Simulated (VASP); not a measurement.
# MnS: accuracy against cost in the plane-wave cutoff and k-mesh

A convergence test on MnS: the plane-wave cutoff and k-mesh. The atoms are off their equilibrium sites, so that forces can be compared too. The series runs use PBE. The plane-wave cutoff tried: ENCUT = 160; ENCUT = 200; ENCUT = 240; ENCUT = 270; ENCUT = 310; ENCUT = 350; ENCUT = 430; ENCUT = 540. The k-mesh tried: 2 2 2; 3 3 3; 4 4 4; 5 5 5; 6 6 6; 9 9 9; 11 11 11; 14 14 14. The atoms of the start are displaced at random from the sites of a Fm-3m cell.

Calculated with VASP 6.6.1; PBE, spin-polarised from a ferromagnetic start (one magnetic atom a cell); plane waves and PAW (Mn_pv, S).

Report form: the programs' logs are mostly left out.

The database entry behind the starting cell differs from later determinations by our own check (an axis about 0.2 % short against later determinations), so it need not match the best structure at ambient conditions.

## (1) Starting point

It takes space group Cm (No. 8, monoclinic). That holds within 0.01 Å; VASP, at its tighter tolerance, finds 1 operation. The conventional cell has a = 5.209 Å, b = 5.209 Å, c = 3.683 Å, α = 90.00°, β = 135.00°, γ = 90.00°. Nearest to Mn lie 6 S at 2.57 to 2.64 Å. S has 6 Mn at 2.57 to 2.64 Å nearest. Farther neighbours and most contacts between anions are not listed. That group holds within 0.01 Å; judged at 0.001 Å it is P1 (No. 1).

Coordinates:

```xyz
2
Lattice="0.0000 2.6045 2.6045 2.6045 0.0000 2.6045 2.6045 2.6045 0.0000" Properties=species:S:1:pos:R:3 pbc="T T T"
Mn   -0.0243   -0.0200    0.0149
S     2.6020    2.5893    2.6505
```

## (2) Plane-wave cutoff: ENCUT = 160

The basis grows with ENCUT, and energy and stress both move with it. PBE, the usual starting point, adds the gradient of the density.

INCAR

```
SYSTEM = MnS
PREC = Accurate
ENCUT = 160
EDIFF = 1E-06
NELM = 100
ISMEAR = -1
SIGMA = 0.05
LREAL = .FALSE.
ALGO = Normal
GGA = PE
NBANDS = 16
ISPIN = 2
MAGMOM = 4 0
LMAXMIX = 4
LORBIT = 11
LWAVE = .FALSE.
LCHARG = .FALSE.
KPAR = 2
ISIF = 2
```

POSCAR

```
MnS
1.0
    0.0000000000      2.6045000000      2.6045000000
    2.6045000000      0.0000000000      2.6045000000
    2.6045000000      2.6045000000      0.0000000000
Mn S
1 1
Direct
    0.0036870000      0.0020330000     -0.0113660000
    0.5063840000      0.5112610000      0.4877610000
```

KPOINTS

```
Automatic mesh
0
Gamma
7 7 7
0 0 0
```

Potentials, in the order of the species: Mn_pv and S (PBE family, release 64).

Launch:

```sh
> mpirun -np 2 vasp_std
```

The job ended after 6 s (2 MPI ranks of Intel Xeon 6975P-C (Granite Rapids), shared host; peak memory 0.24 GiB; 11 s of CPU time).

The cell holds one magnetic atom, so no antiferromagnetic order fits into it. The k-mesh is coarse for a metal. LASPH is off, so gradient terms of the non-spherical density inside the spheres are left out; for open d or f shells this can shift gaps and moments.

Numbers from this step:

```yaml
scf_cycles: 15
electrons: 19
bands: 16
irreducible_k_points: 172
symmetry_operations: 1
free_energy_toten: -6.529 eV
energy_at_zero_smearing: -6.525 eV
fermi_energy: 5.984 eV
pressure: -323.8 GPa
moment_of_the_cell_from_the_last_line_of_the_log: 4.606 μB
metallic: yes
```

Spin moment in the PAW sphere by atom:

```
atom  spin moment in the PAW sphere (μB)
 Mn1                                4.27
  S2                                0.14
```

The series starts at -3.2626 eV an atom and -323.76 GPa, after 15 cycles in 6 s.

## (3) Plane-wave cutoff: ENCUT = 200

Edit INCAR of step 2 so:

```diff
@@ -2,3 +2,3 @@
 PREC = Accurate
-ENCUT = 160
+ENCUT = 200
 EDIFF = 1E-06
```

POSCAR is that of step 2.

KPOINTS is that of step 2.

Launch:

```sh
> mpirun -np 2 vasp_std
```

It took 12 s on 2 MPI ranks; peak memory 0.27 GiB; 22 s of CPU time.

Against the run before the energy moves by -3230.34 meV an atom and the pressure by +241.91 GPa, after 15 cycles in 12 s.

## (4) Plane-wave cutoff: ENCUT = 240

Edit INCAR of step 3 so:

```diff
@@ -2,3 +2,3 @@
 PREC = Accurate
-ENCUT = 200
+ENCUT = 240
 EDIFF = 1E-06
```

POSCAR is that of step 3.

KPOINTS is that of step 3.

Launch:

```sh
> mpirun -np 2 vasp_std
```

Wall time 14 s (2 MPI ranks); peak memory 0.3 GiB; 28 s of CPU time.

Against the run before the energy moves by -479.37 meV an atom and the pressure by +62.11 GPa, after 15 cycles in 14 s.

## (5) Plane-wave cutoff: ENCUT = 270

Edit INCAR of step 4 so:

```diff
@@ -2,3 +2,3 @@
 PREC = Accurate
-ENCUT = 240
+ENCUT = 270
 EDIFF = 1E-06
```

POSCAR is that of step 4.

KPOINTS is that of step 4.

Launch:

```sh
> mpirun -np 2 vasp_std
```

Wall time 15 s (2 MPI ranks); peak memory 0.31 GiB.

Against the run before the energy moves by -53.21 meV an atom and the pressure by +12.80 GPa, after 15 cycles in 15 s.

## (6) Plane-wave cutoff: ENCUT = 310

Edit INCAR of step 5 so:

```diff
@@ -2,3 +2,3 @@
 PREC = Accurate
-ENCUT = 270
+ENCUT = 310
 EDIFF = 1E-06
```

POSCAR is that of step 5.

KPOINTS is that of step 5.

Launch:

```sh
> mpirun -np 2 vasp_std
```

Run time: 16 s. Hardware: 2 MPI ranks; peak memory 0.36 GiB; 31 s of CPU time.

Against the run before the energy moves by -13.35 meV an atom and the pressure by +3.71 GPa, after 15 cycles in 16 s.

## (7) Plane-wave cutoff: ENCUT = 350

Edit INCAR of step 6 so:

```diff
@@ -2,3 +2,3 @@
 PREC = Accurate
-ENCUT = 310
+ENCUT = 350
 EDIFF = 1E-06
```

POSCAR is that of step 6.

KPOINTS is that of step 6.

Launch:

```sh
> mpirun -np 2 vasp_std
```

Wall time 16 s (2 MPI ranks); peak memory 0.39 GiB.

Against the run before the energy moves by +1.21 meV an atom and the pressure by -0.13 GPa, after 15 cycles in 16 s.

## (8) Plane-wave cutoff: ENCUT = 430

Edit INCAR of step 7 so:

```diff
@@ -2,3 +2,3 @@
 PREC = Accurate
-ENCUT = 350
+ENCUT = 430
 EDIFF = 1E-06
```

POSCAR is that of step 7.

KPOINTS is that of step 7.

Launch:

```sh
> mpirun -np 2 vasp_std
```

Run time: 36 s. Hardware: 2 MPI ranks; peak memory 0.47 GiB.

Against the run before the energy moves by +2.15 meV an atom and the pressure by -0.18 GPa, after 15 cycles in 36 s.

## (9) Plane-wave cutoff: ENCUT = 540

Edit INCAR of step 8 so:

```diff
@@ -2,3 +2,3 @@
 PREC = Accurate
-ENCUT = 430
+ENCUT = 540
 EDIFF = 1E-06
```

POSCAR is that of step 8.

KPOINTS is that of step 8.

Launch:

```sh
> mpirun -np 2 vasp_std
```

Run time: 38 s. Hardware: 2 MPI ranks; peak memory 0.55 GiB.

Against the run before the energy moves by -0.81 meV an atom and the pressure by +0.42 GPa, after 15 cycles in 38 s.

## (10) The plane-wave cutoff series as a table

This step: convergence of PBE results with the cutoff; plane waves and PAW (VASP 6.6.1).

Derived from the runs above.

Differences are taken from the run with ENCUT = 540. Results of the series, by row:

```
    setting     status  energy less the reference (meV/atom)  pressure (GPa)  largest force difference (meV/Å)  moment (μB)  SCF cycles  wall time (s)
ENCUT = 160  converged                                  3774          -323.8                             59.74        4.606          15              6
ENCUT = 200  converged                                 543.4          -81.85                             22.12        4.692          15           11.8
ENCUT = 240  converged                                 64.01          -19.74                             4.065        4.685          15           14.4
ENCUT = 270  converged                                  10.8          -6.939                             2.625        4.693          15             15
ENCUT = 310  converged                                -2.553          -3.232                             0.816        4.694          15           15.8
ENCUT = 350  converged                                -1.343           -3.36                             0.679        4.694          15           16.4
ENCUT = 430  converged                                0.8076          -3.545                             0.266        4.693          15             36
ENCUT = 540  converged                                     0          -3.129                                 0        4.694          15             38
```

## (11) K-mesh: 2 2 2

This step: PBE, spin-polarised from a ferromagnetic start (one magnetic atom a cell); plane waves and PAW (Mn_pv, S) (VASP 6.6.1).

The sum over the zone converges with the mesh, fast for insulators and slowly for metals.

Edit INCAR of step 9 so:

```diff
@@ -2,3 +2,3 @@
 PREC = Accurate
-ENCUT = 540
+ENCUT = 400
 EDIFF = 1E-06
@@ -17,3 +17,3 @@
 LCHARG = .FALSE.
-KPAR = 2
+NCORE = 2
 ISIF = 2
```

POSCAR is that of step 9.

KPOINTS

```
Automatic mesh
0
Gamma
2 2 2
0 0 0
```

Launch:

```sh
> mpirun -np 2 vasp_std
```

Run time: 2.2 s. Hardware: 2 MPI ranks; peak memory 0.22 GiB; 3.3 s of CPU time.

This step gave:

```yaml
irreducible_k_points: 8
free_energy_toten: -13.41 eV
energy_at_zero_smearing: -13.41 eV
fermi_energy: 6.815 eV
pressure: -18.62 GPa
moment_of_the_cell_from_the_last_line_of_the_log: 3 μB
```

Spin moment in the PAW sphere by atom:

```
atom  spin moment in the PAW sphere (μB)
 Mn1                                3.14
  S2                               -0.15
```

The series starts at -6.7037 eV an atom and -18.62 GPa, after 15 cycles in 2.2 s.

## (12) K-mesh: 3 3 3

Edit INCAR of step 11 so:

```diff
@@ -17,3 +17,3 @@
 LCHARG = .FALSE.
-NCORE = 2
+KPAR = 2
 ISIF = 2
```

POSCAR is that of step 11.

KPOINTS

```
Automatic mesh
0
Gamma
3 3 3
0 0 0
```

Launch:

```sh
> mpirun -np 2 vasp_std
```

Run time: 3 s. Hardware: 2 MPI ranks; peak memory 0.26 GiB; 4.9 s of CPU time.

Against the run before the energy moves by -250.52 meV an atom and the pressure by +14.48 GPa, after 15 cycles in 3 s.

## (13) K-mesh: 4 4 4

INCAR is that of step 12.

POSCAR is that of step 12.

KPOINTS

```
Automatic mesh
0
Gamma
4 4 4
0 0 0
```

Launch:

```sh
> mpirun -np 2 vasp_std
```

Elapsed: 5.2 s, on 2 MPI ranks; peak memory 0.29 GiB.

Against the run before the energy moves by -74.09 meV an atom and the pressure by -0.41 GPa, after 16 cycles in 5.2 s.

## (14) K-mesh: 5 5 5

INCAR is that of step 13.

POSCAR is that of step 13.

KPOINTS

```
Automatic mesh
0
Gamma
5 5 5
0 0 0
```

Launch:

```sh
> mpirun -np 2 vasp_std
```

Wall time 7.4 s (2 MPI ranks); peak memory 0.31 GiB; 14 s of CPU time.

Against the run before the energy moves by -3.47 meV an atom and the pressure by -0.15 GPa, after 15 cycles in 7.4 s.

## (15) K-mesh: 6 6 6

INCAR is that of step 14.

POSCAR is that of step 14.

KPOINTS

```
Automatic mesh
0
Gamma
6 6 6
0 0 0
```

Launch:

```sh
> mpirun -np 2 vasp_std
```

Run time: 12 s. Hardware: 2 MPI ranks; peak memory 0.36 GiB; 24 s of CPU time.

Against the run before the energy moves by -4.91 meV an atom and the pressure by +0.67 GPa, after 15 cycles in 12 s.

## (16) K-mesh: 9 9 9

INCAR is that of step 15.

POSCAR is that of step 15.

KPOINTS

```
Automatic mesh
0
Gamma
9 9 9
0 0 0
```

Launch:

```sh
> mpirun -np 2 vasp_std
```

It took 35 s on 2 MPI ranks; peak memory 0.61 GiB; 69 s of CPU time.

Against the run before the energy moves by +4.91 meV an atom and the pressure by +0.68 GPa, after 15 cycles in 35 s.

## (17) K-mesh: 11 11 11

INCAR is that of step 16.

POSCAR is that of step 16.

KPOINTS

```
Automatic mesh
0
Gamma
11 11 11
0 0 0
```

Launch:

```sh
> mpirun -np 2 vasp_std
```

The job ended after 66 s (2 MPI ranks; peak memory 0.91 GiB; 2.2 min of CPU time).

Against the run before the energy moves by +1.85 meV an atom while the pressure stays within 0.01 GPa, after 15 cycles in 66 s.

## (18) K-mesh: 14 14 14

INCAR is that of step 17.

POSCAR is that of step 17.

KPOINTS

```
Automatic mesh
0
Gamma
14 14 14
0 0 0
```

Launch:

```sh
> mpirun -np 2 vasp_std
```

Elapsed: 2.2 min, on 2 MPI ranks; peak memory 1.6 GiB; 4.4 min of CPU time.

Against the run before the energy moves by -0.27 meV an atom and the pressure by -0.25 GPa, after 15 cycles in 2.2 min.

## (19) The k-mesh series as a table

This step: convergence of PBE results with the mesh; plane waves and PAW (VASP 6.6.1).

This step runs nothing: it gathers the runs above.

Differences are taken from the run with 14 14 14. Results of the series, by row:

```
 setting     status  energy less the reference (meV/atom)  pressure (GPa)  largest force difference (meV/Å)  moment (μB)  SCF cycles  wall time (s)
   2 2 2  converged                                 326.5          -18.62                             165.9            3          15            2.2
   3 3 3  converged                                 75.98          -4.142                             14.38        4.555          15              3
   4 4 4  converged                                  1.89          -4.548                             13.41        4.603          16            5.2
   5 5 5  converged                                -1.581          -4.703                             0.659        4.592          15            7.4
   6 6 6  converged                                -6.486          -4.035                             3.705         4.66          15           12.2
   9 9 9  converged                                -1.575          -3.354                             0.411        4.714          15             35
11 11 11  converged                                0.2705          -3.351                             1.154        4.713          15             66
14 14 14  converged                                     0          -3.599                                 0        4.692          15            133
```

## (20) What came out

* plane-wave cutoff from which the energy stays within 10 meV/atom of the reference: ENCUT = 310
* plane-wave cutoff from which the energy stays within 1 meV/atom of the reference: ENCUT = 430
* plane-wave cutoff from which the pressure stays within 0.2 GPa of the reference: none before the reference itself
* spread of the pressure over the plane-wave cutoff: 321 GPa
* spread of the energy over the plane-wave cutoff: 3776 meV/atom
* k-mesh from which the energy stays within 10 meV/atom of the reference: 4 4 4
* k-mesh from which the energy stays within 1 meV/atom of the reference: 11 11 11
* k-mesh from which the pressure stays within 0.2 GPa of the reference: none before the reference itself
* spread of the pressure over the k-mesh: 15.3 GPa
* spread of the energy over the k-mesh: 333 meV/atom

**Reading.** From ENCUT = 430 on, the energy stays within 1 meV an atom of the reference, at 95 % of its time. The pressure doesn't settle within 0.2 GPa before the reference. These cutoffs are 0.6 to 2 times the default of the data sets, about 270 eV; at the default the run is off by +10.8 meV an atom, -3.81 GPa, 2.6 meV/Å in forces, and at 1.3 times by -1.3 meV an atom, -0.23 GPa, 0.7 meV/Å in forces. Energy differences between like cells converge faster than these totals. From 11 11 11 on, the energy stays within 1 meV an atom of the reference, at 50 % of its time. The pressure doesn't settle within 0.2 GPa before the reference. The energy swings above and below the reference, since the sum over k-points is not variational. A metal's Fermi surface slows this convergence. Differences are taken from the run with ENCUT = 540, which is itself not the exact limit. The runs at ENCUT = 160; ENCUT = 200; ENCUT = 240; ENCUT = 270 are over 30 meV an atom or 2 GPa off and describe the material poorly. The runs at 2 2 2; 3 3 3 are over 30 meV an atom or 2 GPa off and describe the material poorly.

[Lines on the potential files, build, host, timing and source positions are cut from VASP's logs without a mark.]

[Logs are printed without paths, hosts, clocks, repeated set-up lines and the standing remarks that a program may print on its own settings, such as how far it seeks lower states.]

[Hosts, paths, dates, database ids (printed as entryN), source tags and the programs' standing remarks are cut or masked in the printed files.]

[A measured line is paired with the nearest computed mode of its activity, which favours agreement.]

[In band tables of VASP the shares of atoms and orbitals are scaled to a sum of 1 inside the atoms' spheres.]
